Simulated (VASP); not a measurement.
# Mg3Zr (Fm-3m) in VASP: single point with PBEsol

Aim: the single point of Mg3Zr with PBEsol.

Program: VASP 6.6.1. These are calculated values, not measurements. Logs are shortened: lines on timing, memory, paths and dates and some standing lists are left out, and cuts for length are marked.

## 1. The cell of the first run

It takes space group Fm-3m (No. 225, cubic). Conventional cell: a = 7.051 Å, b = 7.051 Å, c = 7.051 Å, α = 90.00°, β = 90.00°, γ = 90.00°. Within 4.0 Å of Mg (site symmetry m-3m) lie 8 Mg at 3.05 Å and 6 Zr at 3.53 Å. Mg (site symmetry -43m) has 10 Mg at 3.05 to 3.53 Å and 4 Zr at 3.05 Å within 4.0 Å. Zr (site symmetry m-3m) has 14 Mg at 3.05 to 3.53 Å within 4.0 Å.

## 2. Single point, PBEsol

File INCAR:

```
SYSTEM = Mg3Zr
  PREC = Accurate
  ENCUT = 600
  EDIFF = 1E-6
  ISMEAR = -1
  SIGMA = 0.1
  LREAL = .False.
  LASPH = .True.
  NELM = 120
  ALGO = Normal
  ISIF = 2
  LWAVE = .False.
  LCHARG = .False.
  GGA = PS
  NBANDS = 17
  GGA_COMPAT = .False.
```

File KPOINTS:

```
Automatic mesh
0
Gamma
  5 5 5
  0 0 0
```

File POSCAR:

```
Mg3Zr
1.0
    0.0000000000      3.5255800000      3.5255800000
    3.5255800000      0.0000000000      3.5255800000
    3.5255800000      3.5255800000      0.0000000000
Mg Zr
3 1
Direct
    0.0000000000      0.0000000000      0.0000000000
    0.2500000000      0.2500000000      0.2500000000
    0.7500000000      0.7500000000      0.7500000000
    0.5000000000      0.5000000000      0.5000000000
```

Potentials or basis: VASP PAW PBE potentials, release 64 (Mg, Zr_sv).

Command:

```console
$ cat potpaw_PBE.64/Mg/POTCAR potpaw_PBE.64/Zr_sv/POTCAR > POTCAR
$ mpirun -np 1 vasp_std > vasp.out
```

OUTCAR:

```text
SYSTEM = Mg3Zr
   PREC = Accurate
   ENCUT = 600
   EDIFF = 1E-6
   ISMEAR = -1
   LREAL = .False.
   LASPH = .True.
   NELM = 120
   ISIF = 2
   GGA = PS

 ion  position               nearest neighbor table
   1  0.000  0.000  0.000-   2 3.05   3 3.05   3 3.05   3 3.05   3 3.05   2 3.05   2 3.05   2 3.05
                             4 3.53   4 3.53   4 3.53   4 3.53   4 3.53   4 3.53
   2  0.250  0.250  0.250-   1 3.05   4 3.05   1 3.05   1 3.05   1 3.05   4 3.05   4 3.05   4 3.05
                             3 3.53   3 3.53   3 3.53   3 3.53   3 3.53   3 3.53
   3  0.750  0.750  0.750-   1 3.05   4 3.05   4 3.05   4 3.05   4 3.05   1 3.05   1 3.05   1 3.05
                             2 3.53   2 3.53   2 3.53   2 3.53   2 3.53   2 3.53
   4  0.500  0.500  0.500-   2 3.05   3 3.05   2 3.05   2 3.05   2 3.05   3 3.05   3 3.05   3 3.05
                             1 3.53   1 3.53   1 3.53   1 3.53   1 3.53   1 3.53

  LATTYP: Found a face centered cubic cell.
 ALAT       =     7.0511600000

  Lattice vectors:

 A1 = (   0.0000000000,   3.5255800000,   3.5255800000)
 A2 = (   3.5255800000,   0.0000000000,   3.5255800000)
 A3 = (   3.5255800000,   3.5255800000,   0.0000000000)

Analysis of symmetry for initial positions (statically):
[... 33 lines left out ...]
                                     Primitive cell

  volume of cell :      87.6439

  direct lattice vectors                    reciprocal lattice vectors
     0.000000000  3.525580000  3.525580000    -0.141820637  0.141820637  0.141820637
     3.525580000  0.000000000  3.525580000     0.141820637 -0.141820637  0.141820637
     3.525580000  3.525580000  0.000000000     0.141820637  0.141820637 -0.141820637

  length of vectors
     4.985923051  4.985923051  4.985923051     0.245640548  0.245640548  0.245640548

  position of ions in fractional coordinates (direct lattice)
     0.000000000  0.000000000  0.000000000
     0.250000000  0.250000000  0.250000000
     0.750000000  0.750000000  0.750000000
     0.500000000  0.500000000  0.500000000

  ion indices of the primitive-cell ions
   primitive index   ion index
                 1           1
                 2           2
                 3           3
                 4           4

----------------------------------------------------------------------------------------

 KPOINTS: Automatic mesh

Automatic generation of k-mesh.
 Grid dimensions read from file:
 generate k-points for:    5    5    5

 Generating k-lattice:

  Cartesian coordinates                     Fractional coordinates (reciprocal lattice)
[... 44 lines left out ...]
   NELM   =    120;   NELMIN=  2; NELMDL= -5     # of ELM steps
   EDIFF  = 0.1E-05   stopping-criterion for ELM
   LREAL  =      F    real-space projection
   EDIFFG = 0.1E-04   stopping-criterion for IOM
   NSW    =      0    number of steps for IOM
   IBRION =     -1    ionic relax: 0-MD 1-quasi-New 2-CG
   NFREE  =      0    steps in history (QN), initial steepest desc. (CG)
   ISIF   =      2    stress and relaxation
   ISYM   =      2    0-nonsym 1-usesym 2-fastsym
   POTIM  = 0.5000    time-step for ionic-motion
   TEBEG  =    0.0;   TEEND  =   0.0 temperature during run
   PSTRESS=    0.0 pullay stress
   NELECT =      18.0000    total number of electrons
   NUPDOWN=      -1.0000    fix difference up-down
   EMIN   =  10.00;   EMAX   =-10.00  energy-range for DOS
   EFERMI =   0.00;   METHOD = LEGACY
   ISMEAR =    -1;   SIGMA  =   0.10  broadening in eV -4-tet -1-fermi 0-gaus
   EFERMI_NEDOS =   21; number of points for ismear=-14 and -15
   IALGO  =     38    algorithm
   IMIX   =      4    mixing-type and parameters
     AMIX     =   0.40;   BMIX     =  1.00
     AMIX_MAG =   1.60;   BMIX_MAG =  1.00
  volume/ion in A,a.u.               =      21.91       147.86
  Fermi-wavevector in a.u.,A,eV,Ry     =   0.965884  1.825257 12.693316  0.932932
  Thomas-Fermi vector in A             =   2.095639
   LORBIT       =      0    0 simple, 1 ext, 2 COOP (PROOUT), +10 PAW based schemes
   GGA     = PS    functional components
   LHFCALC =     F    Hartree Fock is set to
   AEXX    =    0.0000 exact exchange contribution
   IVDW    =     0    specifies the selected vdW correction
   LEPSILON=     F    determine dielectric tensor
   LRPA    =     F    only Hartree local field effects (RPA)
 non-spin polarized calculation
  energy-cutoff  :      600.00
  volume of cell :       87.64
 maximum number of plane-waves:      2944
   NGX = 19   NGY = 19   NGZ = 19

 number of electron      18.0000000 magnetization

 Free energy of the ion-electron system (eV)
  ---------------------------------------------------
  ext. energy  EPLUGINS =         0.00000000
  ---------------------------------------------------
  free energy    TOTEN  =       -13.79669224 eV

  energy without entropy =      -13.70639489  energy(sigma->0) =      -13.75154357

 E-fermi :   4.3688     XC(G=0):  -9.4280

 val. band max:        4.3034353392   @ k =   0.4000   0.4000   0.0000
 cond. band min:       4.4700248906   @ k =  -0.4000   0.4000   0.2000
 fundamental gap:      0.1665895514
 Fermi energy:         4.3687863506

 k-point     1 :       0.0000    0.0000    0.0000
  band No.  band energies     occupation
      1     -44.8540      2.00000
      2     -22.9082      2.00000
      3     -22.9082      2.00000
      4     -22.9082      2.00000
      5      -2.3456      2.00000
      6       3.2717      1.99997
[... 177 lines left out ...]
      4     -22.9110      2.00000
      5       0.0954      2.00000
      6       1.5076      2.00000
[... 9 lines left out ...]
     16       9.5053      0.00000
     17      10.5127      0.00000

------------------------ aborting loop because EDIFF is reached ----------------------------------------

  FORCE on cell =-STRESS in cart. coord.  units (eV):
  Direction    XX          YY          ZZ          XY          YZ          ZX
  --------------------------------------------------------------------------------------
  -------------------------------------------------------------------------------------
  Total       -0.6799686     -0.6799686     -0.6799686     -0.0000000      0.0000000      0.0000000
  in kB      -12.4301887    -12.4301887    -12.4301887     -0.0000000      0.0000000      0.0000000
  external PRESSURE =     -12.4301887 kB  Pullay stress =       0.0000000 kB

 VOLUME and BASIS-vectors are now :
 -----------------------------------------------------------------------------
  energy-cutoff  :      600.00
  volume of cell :       87.64
      direct lattice vectors                 reciprocal lattice vectors
     0.000000000  3.525580000  3.525580000    -0.141820637  0.141820637  0.141820637
     3.525580000  0.000000000  3.525580000     0.141820637 -0.141820637  0.141820637
     3.525580000  3.525580000  0.000000000     0.141820637  0.141820637 -0.141820637

 POSITION                                       TOTAL-FORCE (eV/Angst)
 -----------------------------------------------------------------------------------
      0.00000      0.00000      0.00000        -0.000000      0.000000     -0.000000
      1.76279      1.76279      1.76279         0.000000      0.000000      0.000000
      5.28837      5.28837      5.28837        -0.000000     -0.000000     -0.000000
      3.52558      3.52558      3.52558        -0.000000      0.000000     -0.000000
 -----------------------------------------------------------------------------------
    total drift:                               -0.000000     -0.000000      0.000000

  FREE ENERGIE OF THE ION-ELECTRON SYSTEM (eV)
  ---------------------------------------------------
  free  energy   TOTEN  =       -13.7966922422 eV

  energy  without entropy=      -13.7063948906  energy(sigma->0) =      -13.75154357
```

Wall time 10 s (1 thread of Intel Xeon 6975P-C (Granite Rapids), shared host); peak memory 0.23 GiB.

Results:

```
Free energy            : -13.7967 eV
Pressure               : -1.2 GPa
Band gap on the k mesh : zero (band 9 reaches 4.76 eV, above the bottom of band 10 at 4.27 eV)
```

Levels at points of the mesh, in eV from the Fermi level:
```tsv
k point	band 6	band 7	band 8	band 9	band 10	band 11	band 12	band 13
(0.00, 0.00, 0.00)	-1.10	-1.10	-1.10	0.12	0.12	2.07	2.07	2.07
```

Caveat: the PAW data sets were made with another functional, which shifts forces and pressure a little.
